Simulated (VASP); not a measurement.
# LuPd (R3m) in VASP: notebook, part 2 of 2

VASP 6.6.1.

### 3 Electric field gradients, PBEsol (shortest bond scaled by 0.7)

INCAR

```
SYSTEM = LuPd
ALGO = Normal ; EDIFF = 1E-8
ENCUT = 520 ; GGA = PS
ISIF = 2 ; ISMEAR = -1
LASPH = .TRUE. ; LCHARG = .FALSE.
LEFG = .TRUE. ; LREAL = .FALSE.
LWAVE = .FALSE. ; NBANDS = 24
NELM = 100 ; PREC = Accurate
SIGMA = 0.05
```

KPOINTS

```
k-points
0
G
  9 9 9
  0 0 0
```

POSCAR

```
LuPd
1.0
    3.4096272200      0.0000000000      0.0000000000
    0.0000000000      3.4096272200      0.0000000000
    0.0000000000      0.0000000000      3.4096272200
Lu Pd
1 1
Direct
   -0.0750000000     -0.0750000000     -0.0750000000
    0.5750000000      0.5750000000      0.5750000000
```

Potentials or basis: VASP PAW PBE potentials, release 64 (Lu, Pd).

On the command line:

```
$ cat potpaw_PBE.64/Lu/POTCAR potpaw_PBE.64/Pd/POTCAR > POTCAR
$ mpirun -np 1 vasp_std > vasp.out
```

OUTCAR:

```text
SYSTEM = LuPd
   EDIFF = 1E-8
   ENCUT = 520
   GGA = PS
   ISIF = 2
   ISMEAR = -1
   LASPH = .TRUE.
   LREAL = .FALSE.
   NELM = 100
   PREC = Accurate

 ion  position               nearest neighbor table
   1  0.925  0.925  0.925-   2 2.07   2 2.79   2 2.79   2 2.79   2 3.35   2 3.35   2 3.35
   2  0.575  0.575  0.575-   1 2.07   1 2.79   1 2.79   1 2.79   1 3.35   1 3.35   1 3.35

  LATTYP: Found a simple cubic cell.
 ALAT       =     3.4096272200

  Lattice vectors:

 A1 = (   3.4096272200,   0.0000000000,   0.0000000000)
 A2 = (   0.0000000000,   3.4096272200,   0.0000000000)
 A3 = (   0.0000000000,   0.0000000000,   3.4096272200)

Analysis of symmetry for initial positions (statically):
=====================================================================
 Subroutine PRICEL returns:
 Original cell was already a primitive cell.

 Routine SETGRP: Setting up the symmetry group for a
 simple cubic supercell.

 Subroutine GETGRP returns: Found  6 space group operations
 (whereof  6 operations were pure point group operations)
 out of a pool of 48 trial point group operations.

The static configuration has the point symmetry C_3v.

Analysis of symmetry for dynamics (positions and initial velocities):
=====================================================================
 Subroutine PRICEL returns:
 Original cell was already a primitive cell.

 Routine SETGRP: Setting up the symmetry group for a
 simple cubic supercell.

 Subroutine GETGRP returns: Found  6 space group operations
 (whereof  6 operations were pure point group operations)
 out of a pool of 48 trial point group operations.

The dynamic configuration has the point symmetry C_3v.

 Subroutine INISYM returns: Found  6 space group operations
 (whereof  6 operations are pure point group operations),
 and found     1 'primitive' translations

----------------------------------------------------------------------------------------

                                     Primitive cell

  volume of cell :      39.6388

  direct lattice vectors                    reciprocal lattice vectors
     3.409627220  0.000000000  0.000000000     0.293287194  0.000000000  0.000000000
     0.000000000  3.409627220  0.000000000     0.000000000  0.293287194  0.000000000
     0.000000000  0.000000000  3.409627220     0.000000000  0.000000000  0.293287194

  length of vectors
     3.409627220  3.409627220  3.409627220     0.293287194  0.293287194  0.293287194

  position of ions in fractional coordinates (direct lattice)
     0.925000000  0.925000000  0.925000000
     0.575000000  0.575000000  0.575000000

  ion indices of the primitive-cell ions
   primitive index   ion index
                 1           1
                 2           2

----------------------------------------------------------------------------------------

 KPOINTS: k-points

Automatic generation of k-mesh.
[... 70 lines left out ...]
   IBRION =     -1    ionic relax: 0-MD 1-quasi-New 2-CG
   NFREE  =      0    steps in history (QN), initial steepest desc. (CG)
   ISIF   =      2    stress and relaxation
   ISYM   =      2    0-nonsym 1-usesym 2-fastsym
   POTIM  = 0.5000    time-step for ionic-motion
   TEBEG  =    0.0;   TEEND  =   0.0 temperature during run
   PSTRESS=    0.0 pullay stress
   NELECT =      35.0000    total number of electrons
   NUPDOWN=      -1.0000    fix difference up-down
   EMIN   =  10.00;   EMAX   =-10.00  energy-range for DOS
   EFERMI =   0.00;   METHOD = LEGACY
   ISMEAR =    -1;   SIGMA  =   0.05  broadening in eV -4-tet -1-fermi 0-gaus
   EFERMI_NEDOS =   21; number of points for ismear=-14 and -15
   IALGO  =     38    algorithm
   IMIX   =      4    mixing-type and parameters
     AMIX     =   0.40;   BMIX     =  1.00
     AMIX_MAG =   1.60;   BMIX_MAG =  1.00
  volume/ion in A,a.u.               =      19.82       133.75
  Fermi-wavevector in a.u.,A,eV,Ry     =   1.570570  2.967947 33.561354  2.466690
  Thomas-Fermi vector in A             =   2.672284
   LORBIT       =      0    0 simple, 1 ext, 2 COOP (PROOUT), +10 PAW based schemes
   GGA     = PS    functional components
   LHFCALC =     F    Hartree Fock is set to
   AEXX    =    0.0000 exact exchange contribution
   IVDW    =     0    specifies the selected vdW correction
   LEPSILON=     F    determine dielectric tensor
   LRPA    =     F    only Hartree local field effects (RPA)
 non-spin polarized calculation
  energy-cutoff  :      520.00
  volume of cell :       39.64
 maximum number of plane-waves:      1085
 NGX is ok and might be reduce to    28
   NGX = 13   NGY = 13   NGZ = 13

 number of electron      35.0000005 magnetization

 Free energy of the ion-electron system (eV)
  ---------------------------------------------------
  ext. energy  EPLUGINS =         0.00000000
  ---------------------------------------------------
  free energy    TOTEN  =       -10.08778482 eV

  energy without entropy =      -10.07870283  energy(sigma->0) =      -10.08324382

 E-fermi :   5.6735     XC(G=0): -12.0768

 val. band max:        5.6307374363   @ k =  -0.3333   0.4444   0.4444
 cond. band min:       5.7280540913   @ k =  -0.4444   0.4444   0.0000
 fundamental gap:      0.0973166550
 Fermi energy:         5.6735291486

 k-point     1 :       0.0000    0.0000    0.0000
  band No.  band energies     occupation
      1     -50.3274      2.00000
      2     -21.3318      2.00000
      3     -20.9033      2.00000
      4     -20.9033      2.00000
      5      -1.3124      2.00000
      6      -0.0861      2.00000
[... 637 lines left out ...]
     23      12.7637      0.00000
     24      13.8005      0.00000

 [... further k-points ...]

------------------------ aborting loop because EDIFF is reached ----------------------------------------

  FORCE on cell =-STRESS in cart. coord.  units (eV):
  Direction    XX          YY          ZZ          XY          YZ          ZX
  --------------------------------------------------------------------------------------
  -------------------------------------------------------------------------------------
  Total        7.8053128      7.8053128      7.8053128      5.6244083      5.6244083      5.6244083
  in kB      315.4860749    315.4860749    315.4860749    227.3352191    227.3352191    227.3352191
  external PRESSURE =     315.4860749 kB  Pullay stress =       0.0000000 kB

 VOLUME and BASIS-vectors are now :
 -----------------------------------------------------------------------------
  energy-cutoff  :      520.00
  volume of cell :       39.64
      direct lattice vectors                 reciprocal lattice vectors
     3.409627220  0.000000000  0.000000000     0.293287194  0.000000000  0.000000000
     0.000000000  3.409627220  0.000000000     0.000000000  0.293287194  0.000000000
     0.000000000  0.000000000  3.409627220     0.000000000  0.000000000  0.293287194

 POSITION                                       TOTAL-FORCE (eV/Angst)
 -----------------------------------------------------------------------------------
      3.15391      3.15391      3.15391         5.983678      5.983678      5.983678
      1.96054      1.96054      1.96054        -5.983678     -5.983678     -5.983678
 -----------------------------------------------------------------------------------
    total drift:                                0.000337      0.000337      0.000328

  FREE ENERGIE OF THE ION-ELECTRON SYSTEM (eV)
  ---------------------------------------------------
  free  energy   TOTEN  =       -10.0877848152 eV

  energy  without entropy=      -10.0787028252  energy(sigma->0) =      -10.08324382

 Electric field gradients (V/A^2)
---------------------------------------------------------------------
 ion       V_xx      V_yy      V_zz      V_xy      V_xz      V_yz
---------------------------------------------------------------------
   1      -0.000    -0.000     0.000   109.295   109.295   109.295
   2      -0.000    -0.000    -0.000    24.289    24.289    24.289
---------------------------------------------------------------------

 Electric field gradients after diagonalization (V/A^2)
 (convention: |V_zz| > |V_xx| > |V_yy|)
----------------------------------------------------------------------
 ion       V_xx      V_yy      V_zz     asymmetry (V_yy - V_xx)/ V_zz
----------------------------------------------------------------------
   1    -109.295  -109.295   218.591       0.000
   2     -24.289   -24.289    48.577       0.000
----------------------------------------------------------------------

           NMR quadrupolar parameters

 Cq : quadrupolar parameter    Cq=e*Q*V_zz/h
 eta: asymmetry parameters     (V_yy - V_xx)/ V_zz
 Q  : nuclear electric quadrupole moment in mb (millibarn)
----------------------------------------------------------------------
 ion       Cq(MHz)       eta       Q (mb)
----------------------------------------------------------------------
   1       0.529       0.000       1.000
   2       0.117       0.000       1.000
----------------------------------------------------------------------
```

Wall time 2.9 min (1 thread of Intel Xeon 8259CL, shared host); peak memory 0.23 GiB.

What came out:

```yaml
Free_energy: -10.0878 eV
Pressure: 31.5 GPa
Largest_force: 10.364 eV/Å
Band_gap_on_the_k_mesh: zero (an odd number of electrons rules out a gap without spin polarisation)
Largest_electric_field_gradient_by_atom: Lu +218.6; Pd +48.6 V/Å²
```

Forces on the atoms (eV/Å):
```
Lu   5.984  5.984  5.984
Pd  -5.984 -5.984 -5.984
```

Electric field gradients, principal values (V/Å²):
```tsv
atom	least	middle	greatest (by size)
1 Lu	-109.295	-109.295	218.591
2 Pd	-24.289	-24.289	48.577
```

Caveat: the cell differs from its parent crystal (shortest bond scaled by 0.7); the cell stands under pressure; without QUAD_EFG the Cq values of the log hold for a quadrupole moment of 1 mb, not for the nuclei; the PAW data sets were made with another functional, which shifts forces and pressure a little; spin-orbit coupling is left out, which moves the levels of the heavy elements.

The gap in the log of VASP goes by the Fermi energy; the results here count the filled bands.